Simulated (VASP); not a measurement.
# Cs2NaYBr6 (Fm-3m) in VASP: single point with r2SCAN

Aim: the single point of Cs2NaYBr6 with r2SCAN.

Everything below comes from runs of VASP 6.6.1. Logs are shortened: lines on timing, memory, paths and dates and some standing lists are left out, and cuts for length are marked.

## (1) The cell of the first run

Symmetry: Fm-3m, No. 225, cubic system. The conventional cell has a = 11.273 Å, b = 11.273 Å, c = 11.273 Å, α = 90.00°, β = 90.00°, γ = 90.00°. Na (site symmetry m-3m) has 6 Br at 2.88 Å within 3.8 Å. Within 3.6 Å of Br (site symmetry 4mm) lie 1 Y at 2.76 Å and 1 Na at 2.88 Å. Y (site symmetry m-3m) has 6 Br at 2.76 Å within 3.6 Å. Cs (site symmetry -43m) has 12 Br at 3.99 Å and 4 Na at 4.88 Å and 4 Y at 4.88 Å within 5.2 Å.

## (2) Single point, r2SCAN

File POSCAR:

```
Cs2NaYBr6
1.0
    0.0000000000      5.6363350000      5.6363350000
    5.6363350000      0.0000000000      5.6363350000
    5.6363350000      5.6363350000      0.0000000000
Na Br Y Cs
1 6 1 2
Direct
    0.5000000000      0.5000000000      0.5000000000
    0.7554000000      0.2446000000      0.2446000000
    0.2446000000      0.7554000000      0.2446000000
    0.2446000000      0.7554000000      0.7554000000
    0.7554000000      0.2446000000      0.7554000000
    0.2446000000      0.2446000000      0.7554000000
    0.7554000000      0.7554000000      0.2446000000
    0.0000000000      0.0000000000      0.0000000000
    0.2500000000      0.2500000000      0.2500000000
    0.7500000000      0.7500000000      0.7500000000
```

File INCAR.step1:

```
SYSTEM = Cs2NaYBr6
PREC = Accurate
ENCUT = 520
ISMEAR = -1
SIGMA = 0.1
LREAL = .False.
LASPH = .True.
NELM = 60
NBANDS = 50
GGA = PE
ALGO = Normal
EDIFF = 1E-4
LWAVE = .True.
LCHARG = .False.
```

File INCAR.step2:

```
SYSTEM = Cs2NaYBr6
PREC = Accurate
ENCUT = 520
EDIFF = 1E-6
ISMEAR = -1
SIGMA = 0.1
LREAL = .False.
LASPH = .True.
NELM = 60
ALGO = Normal
ISIF = 2
LWAVE = .False.
LCHARG = .False.
METAGGA = R2SCAN
LMIXTAU = .True.
NBANDS = 50
ISTART = 1
```

File KPOINTS:

```
Automatic mesh
0
Gamma
  4 4 4
  0 0 0
```

Potentials or basis: VASP PAW PBE potentials, release 64 (Na_pv, Br, Y_sv, Cs_sv).

The run is started by

```bash
$ cat potpaw_PBE.64/Na_pv/POTCAR potpaw_PBE.64/Br/POTCAR potpaw_PBE.64/Y_sv/POTCAR potpaw_PBE.64/Cs_sv/POTCAR > POTCAR
$ cp INCAR.step1 INCAR
$ mpirun -np 1 vasp_std > vasp.out
$ cp INCAR.step2 INCAR
$ mpirun -np 1 vasp_std > vasp.out
```

OUTCAR:

```text
SYSTEM = Cs2NaYBr6
   PREC = Accurate
   ENCUT = 520
   EDIFF = 1E-6
   ISMEAR = -1
   LREAL = .False.
   LASPH = .True.
   NELM = 60
   ISIF = 2
   METAGGA = R2SCAN
   ISTART = 1

 ion  position               nearest neighbor table
   1  0.500  0.500  0.500-
   2  0.755  0.245  0.245-   8 2.76
   3  0.245  0.755  0.245-   8 2.76
   4  0.245  0.755  0.755-   8 2.76
   5  0.755  0.245  0.755-   8 2.76
   6  0.245  0.245  0.755-   8 2.76
   7  0.755  0.755  0.245-   8 2.76
   8  0.000  0.000  0.000-   2 2.76   3 2.76   4 2.76   5 2.76   6 2.76   7 2.76
   9  0.250  0.250  0.250-
  10  0.750  0.750  0.750-

  LATTYP: Found a face centered cubic cell.
 ALAT       =    11.2726700000

  Lattice vectors:

 A1 = (   0.0000000000,   5.6363350000,   5.6363350000)
 A2 = (   5.6363350000,   0.0000000000,   5.6363350000)
 A3 = (   5.6363350000,   5.6363350000,   0.0000000000)

Analysis of symmetry for initial positions (statically):
=====================================================================
 Subroutine PRICEL returns:
 Original cell was already a primitive cell.

 Routine SETGRP: Setting up the symmetry group for a
 face centered cubic supercell.

 Subroutine GETGRP returns: Found 48 space group operations
 (whereof 48 operations were pure point group operations)
 out of a pool of 48 trial point group operations.

The static configuration has the point symmetry O_h .

Analysis of symmetry for dynamics (positions and initial velocities):
=====================================================================
 Subroutine PRICEL returns:
 Original cell was already a primitive cell.

 Routine SETGRP: Setting up the symmetry group for a
 face centered cubic supercell.

 Subroutine GETGRP returns: Found 48 space group operations
 (whereof 48 operations were pure point group operations)
 out of a pool of 48 trial point group operations.

The dynamic configuration has the point symmetry O_h .

 Subroutine INISYM returns: Found 48 space group operations
 (whereof 48 operations are pure point group operations),
 and found     1 'primitive' translations

----------------------------------------------------------------------------------------

                                     Primitive cell

  volume of cell :     358.1132

  direct lattice vectors                    reciprocal lattice vectors
     0.000000000  5.636335000  5.636335000    -0.088710128  0.088710128  0.088710128
     5.636335000  0.000000000  5.636335000     0.088710128 -0.088710128  0.088710128
     5.636335000  5.636335000  0.000000000     0.088710128  0.088710128 -0.088710128

  length of vectors
     7.970981399  7.970981399  7.970981399     0.153650449  0.153650449  0.153650449

  position of ions in fractional coordinates (direct lattice)
     0.500000000  0.500000000  0.500000000
     0.755400000  0.244600000  0.244600000
     0.244600000  0.755400000  0.244600000
     0.244600000  0.755400000  0.755400000
     0.755400000  0.244600000  0.755400000
     0.244600000  0.244600000  0.755400000
     0.755400000  0.755400000  0.244600000
     0.000000000  0.000000000  0.000000000
     0.250000000  0.250000000  0.250000000
     0.750000000  0.750000000  0.750000000

  ion indices of the primitive-cell ions
   primitive index   ion index
                 1           1
                 2           2
                 3           3
                 4           4
                 5           5
                 6           6
                 7           7
                 8           8
                 9           9
                10          10

----------------------------------------------------------------------------------------

 KPOINTS: Automatic mesh

Automatic generation of k-mesh.
 Grid dimensions read from file:
 generate k-points for:    4    4    4

 Generating k-lattice:

  Cartesian coordinates                     Fractional coordinates (reciprocal lattice)
    -0.022177532  0.022177532  0.022177532     0.250000000  0.000000000  0.000000000
     0.022177532 -0.022177532  0.022177532     0.000000000  0.250000000  0.000000000
     0.022177532  0.022177532 -0.022177532     0.000000000  0.000000000  0.250000000

  Length of vectors
     0.038412612  0.038412612  0.038412612

  Shift w.r.t. Gamma in fractional coordinates (k-lattice)
     0.000000000  0.000000000  0.000000000

 Subroutine IBZKPT returns following result:
 ===========================================

 Found      8 irreducible k-points:

 Following reciprocal coordinates:
            Coordinates               Weight
  0.000000  0.000000  0.000000      1.000000
  0.250000  0.000000  0.000000      8.000000
  0.500000  0.000000  0.000000      4.000000
  0.250000  0.250000  0.000000      6.000000
  0.500000  0.250000  0.000000     24.000000
 -0.250000  0.250000  0.000000     12.000000
  0.500000  0.500000  0.000000      3.000000
 -0.250000  0.500000  0.250000      6.000000
   k-points           NKPTS =      8   k-points in BZ     NKDIM =      8   number of bands    NBANDS=     50
   number of dos      NEDOS =    301   number of ions     NIONS =     10
   total plane-waves  NPLWV = 216000
   dimension x,y,z NGX =    60 NGY =   60 NGZ =   60
   dimension x,y,z NGXF=   120 NGYF=  120 NGZF=  120
   ions per type =               1   6   1   2
   NGX,Y,Z   is equivalent  to a cutoff of  12.51, 12.51, 12.51 a.u.
   NGXF,Y,Z  is equivalent  to a cutoff of  25.03, 25.03, 25.03 a.u.
 SYSTEM =  Cs2NaYBr6
   PREC   = accura    normal or accurate (medium, high low for compatibility)
   ISTART =      1    job   : 0-new  1-cont  2-samecut
   ICHARG =      0    charge: 1-file 2-atom 10-const
   ISPIN  =      1    spin polarized calculation?
   LNONCOLLINEAR =      F non collinear calculations
   LSORBIT =      F    spin-orbit coupling
   LASPH  =      T    aspherical Exc in radial PAW
   ENCUT  =  520.0 eV  38.22 Ry    6.18 a.u.  14.82 14.82 14.82*2*pi/ulx,y,z
   NELM   =     60;   NELMIN=  2; NELMDL=  0     # of ELM steps
   EDIFF  = 0.1E-05   stopping-criterion for ELM
   LREAL  =      F    real-space projection
   EDIFFG = 0.1E-04   stopping-criterion for IOM
   NSW    =      0    number of steps for IOM
   IBRION =     -1    ionic relax: 0-MD 1-quasi-New 2-CG
   NFREE  =      0    steps in history (QN), initial steepest desc. (CG)
   ISIF   =      2    stress and relaxation
   ISYM   =      2    0-nonsym 1-usesym 2-fastsym
   POTIM  = 0.5000    time-step for ionic-motion
   TEBEG  =    0.0;   TEEND  =   0.0 temperature during run
   PSTRESS=    0.0 pullay stress
   NELECT =      78.0000    total number of electrons
   NUPDOWN=      -1.0000    fix difference up-down
   EMIN   =  10.00;   EMAX   =-10.00  energy-range for DOS
   EFERMI =   0.00;   METHOD = LEGACY
   ISMEAR =    -1;   SIGMA  =   0.10  broadening in eV -4-tet -1-fermi 0-gaus
   EFERMI_NEDOS =   21; number of points for ismear=-14 and -15
   IALGO  =     38    algorithm
   IMIX   =      4    mixing-type and parameters
     AMIX     =   0.40;   BMIX     =  1.00
     AMIX_MAG =   1.60;   BMIX_MAG =  1.00
  volume/ion in A,a.u.               =      35.81       241.67
  Fermi-wavevector in a.u.,A,eV,Ry     =   0.984992  1.861366 13.200510  0.970210
  Thomas-Fermi vector in A             =   2.116266
   LORBIT       =      0    0 simple, 1 ext, 2 COOP (PROOUT), +10 PAW based schemes
   METAGGA = R2SCAN    functional components
   LHFCALC =     F    Hartree Fock is set to
   AEXX    =    0.0000 exact exchange contribution
   IVDW    =     0    specifies the selected vdW correction
   LEPSILON=     F    determine dielectric tensor
   LRPA    =     F    only Hartree local field effects (RPA)
 non-spin polarized calculation
  energy-cutoff  :      520.00
  volume of cell :      358.11
 maximum number of plane-waves:      9684
   NGX = 29   NGY = 29   NGZ = 29

 number of electron      77.9999996 magnetization

 Free energy of the ion-electron system (eV)
  ---------------------------------------------------
  ext. energy  EPLUGINS =         0.00000000
  ---------------------------------------------------
  free energy    TOTEN  =      -174.56771096 eV

  energy without entropy =     -174.56771096  energy(sigma->0) =     -174.56771096

 E-fermi :   1.3751     XC(G=0):  -8.2533

 val. band max:       -0.9161585730   @ k =   0.0000   0.0000   0.0000
 cond. band min:       3.8713995609   @ k =   0.0000   0.0000   0.0000
 fundamental gap:      4.7875581340
 Fermi energy:         1.3751131916

 k-point     1 :       0.0000    0.0000    0.0000
  band No.  band energies     occupation
      1     -43.4091      2.00000
      2     -23.4935      2.00000
      3     -23.4931      2.00000
      4     -23.4931      2.00000
      5     -22.7851      2.00000
      6     -22.7851      2.00000
[... 42 lines left out ...]
     49       6.1411      0.00000
     50       6.1751      0.00000

 k-point     2 :       0.2500    0.0000    0.0000
  band No.  band energies     occupation
      1     -43.4091      2.00000
      2     -23.4934      2.00000
      3     -23.4931      2.00000
      4     -23.4931      2.00000
      5     -22.7852      2.00000
      6     -22.7851      2.00000
[... 42 lines left out ...]
     49       6.5117      0.00000
     50       6.5446      0.00000

 k-point     3 :       0.5000    0.0000    0.0000
  band No.  band energies     occupation
      1     -43.4091      2.00000
      2     -23.4934      2.00000
      3     -23.4931      2.00000
      4     -23.4931      2.00000
      5     -22.7852      2.00000
      6     -22.7851      2.00000
[... 254 lines left out ...]
     49       6.8810      0.00000
     50       7.1944      0.00000

 k-point     8 :      -0.2500    0.5000    0.2500
  band No.  band energies     occupation
      1     -43.4091      2.00000
      2     -23.4935      2.00000
      3     -23.4931      2.00000
      4     -23.4931      2.00000
      5     -22.7851      2.00000
      6     -22.7851      2.00000
[... 42 lines left out ...]
     49       6.8475      0.00000
     50       6.9559      0.00000

------------------------ aborting loop because EDIFF is reached ----------------------------------------

  FORCE on cell =-STRESS in cart. coord.  units (eV):
  Direction    XX          YY          ZZ          XY          YZ          ZX
  --------------------------------------------------------------------------------------
  -------------------------------------------------------------------------------------
  Total        1.1443404      1.1443404      1.1443404      0.0000000      0.0000000      0.0000000
  in kB        5.1197105      5.1197105      5.1197105      0.0000000      0.0000000      0.0000000
  external PRESSURE =       5.1197105 kB  Pullay stress =       0.0000000 kB

 VOLUME and BASIS-vectors are now :
 -----------------------------------------------------------------------------
  energy-cutoff  :      520.00
  volume of cell :      358.11
      direct lattice vectors                 reciprocal lattice vectors
     0.000000000  5.636335000  5.636335000    -0.088710128  0.088710128  0.088710128
     5.636335000  0.000000000  5.636335000     0.088710128 -0.088710128  0.088710128
     5.636335000  5.636335000  0.000000000     0.088710128  0.088710128 -0.088710128

 POSITION                                       TOTAL-FORCE (eV/Angst)
 -----------------------------------------------------------------------------------
      5.63633      5.63633      5.63633         0.000000     -0.000000     -0.000000
      2.75730      5.63633      5.63633         0.171307     -0.000000     -0.000000
      5.63633      2.75730      5.63633         0.000000      0.171307     -0.000000
      8.51537      5.63633      5.63633        -0.171307     -0.000000     -0.000000
      5.63633      8.51537      5.63633         0.000000     -0.171307     -0.000000
      5.63633      5.63633      2.75730         0.000000     -0.000000      0.171307
      5.63633      5.63633      8.51537         0.000000     -0.000000     -0.171307
      0.00000      0.00000      0.00000         0.000000     -0.000000     -0.000000
      2.81817      2.81817      2.81817        -0.000000     -0.000000     -0.000000
      8.45450      8.45450      8.45450         0.000000     -0.000000      0.000000
 -----------------------------------------------------------------------------------
    total drift:                                0.000000      0.000000      0.000000

  FREE ENERGIE OF THE ION-ELECTRON SYSTEM (eV)
  ---------------------------------------------------
  free  energy   TOTEN  =      -174.5677109556 eV

  energy  without entropy=     -174.5677109553  energy(sigma->0) =     -174.56771096
```

Wall time 9.9 min (1 thread of Intel Xeon Platinum 8375C at 2.90GHz (Ice Lake), shared host); peak memory 0.64 GiB.

What came out:

```yaml
Free_energy: -174.5677 eV
Pressure: 0.5 GPa
Largest_force: 0.171 eV/Å
Band_gap_on_the_k_mesh: 4.79 eV
```

Forces in eV/Å, atoms in the order of the input:
```
Na   0.000  0.000  0.000
Br   0.171  0.000  0.000
Br   0.000  0.171  0.000
Br  -0.171  0.000  0.000
Br   0.000 -0.171  0.000
Br   0.000  0.000  0.171
Br   0.000  0.000 -0.171
Y    0.000  0.000  0.000
Cs   0.000  0.000  0.000
Cs   0.000  0.000  0.000
```

Levels at points of the mesh, in eV from the valence-band top:
| k point | band 37 | band 38 | band 39 | band 40 | band 41 | band 42 |
| --- | --- | --- | --- | --- | --- | --- |
| (0.00, 0.00, 0.00) | 0.00 | 0.00 | 0.00 | 4.79 | 4.79 | 4.79 |
| (0.50, 0.00, 0.00) | -0.33 | -0.33 | -0.26 | 4.96 | 5.06 | 5.06 |
| (0.50, 0.50, 0.00) | -0.45 | -0.45 | -0.02 | 4.86 | 5.34 | 5.34 |

Caveat: the PAW data sets were made with another functional, which shifts forces and pressure a little; spin-orbit coupling is left out, which moves the levels of the heavy elements. r2SCAN opens gaps a little over a GGA but as a rule still falls short of measured ones.
